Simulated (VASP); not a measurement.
Energy against volume of Ag$_{2}$O (cuprite). Level of theory: PBE GGA with D3 dispersion (Becke-Johnson damping), VASP's PBE PAW potentials (set 64) (plane waves; VASP).

```tsv
V (Å³/atom)	E (eV/atom)
16.786	-3.86632
17.322	-3.88092
17.858	-3.88592
18.393	-3.88291
18.929	-3.87326
```

Q: Fit a third-order Birch-Murnaghan equation of state.

A: 
```
Item                                             Value
---------------------------------------  -------------
volume per atom                          17.91 Å³/atom
bulk modulus                                  78.3 GPa
pressure derivative of the bulk modulus           5.13
lattice constant a                             4.754 Å
```

Measured: a 4.745 Å at 15 K (computed value off by +0.2 %), as given by M. K. Gupta et al., Journal of Applied Physics (2014), arXiv:1311.4701. The calculation is for a static lattice, while the measured a holds thermal and zero-point effects, which are part of the difference.

The compound is Ag2O in the cuprite structure. It was relaxed first.
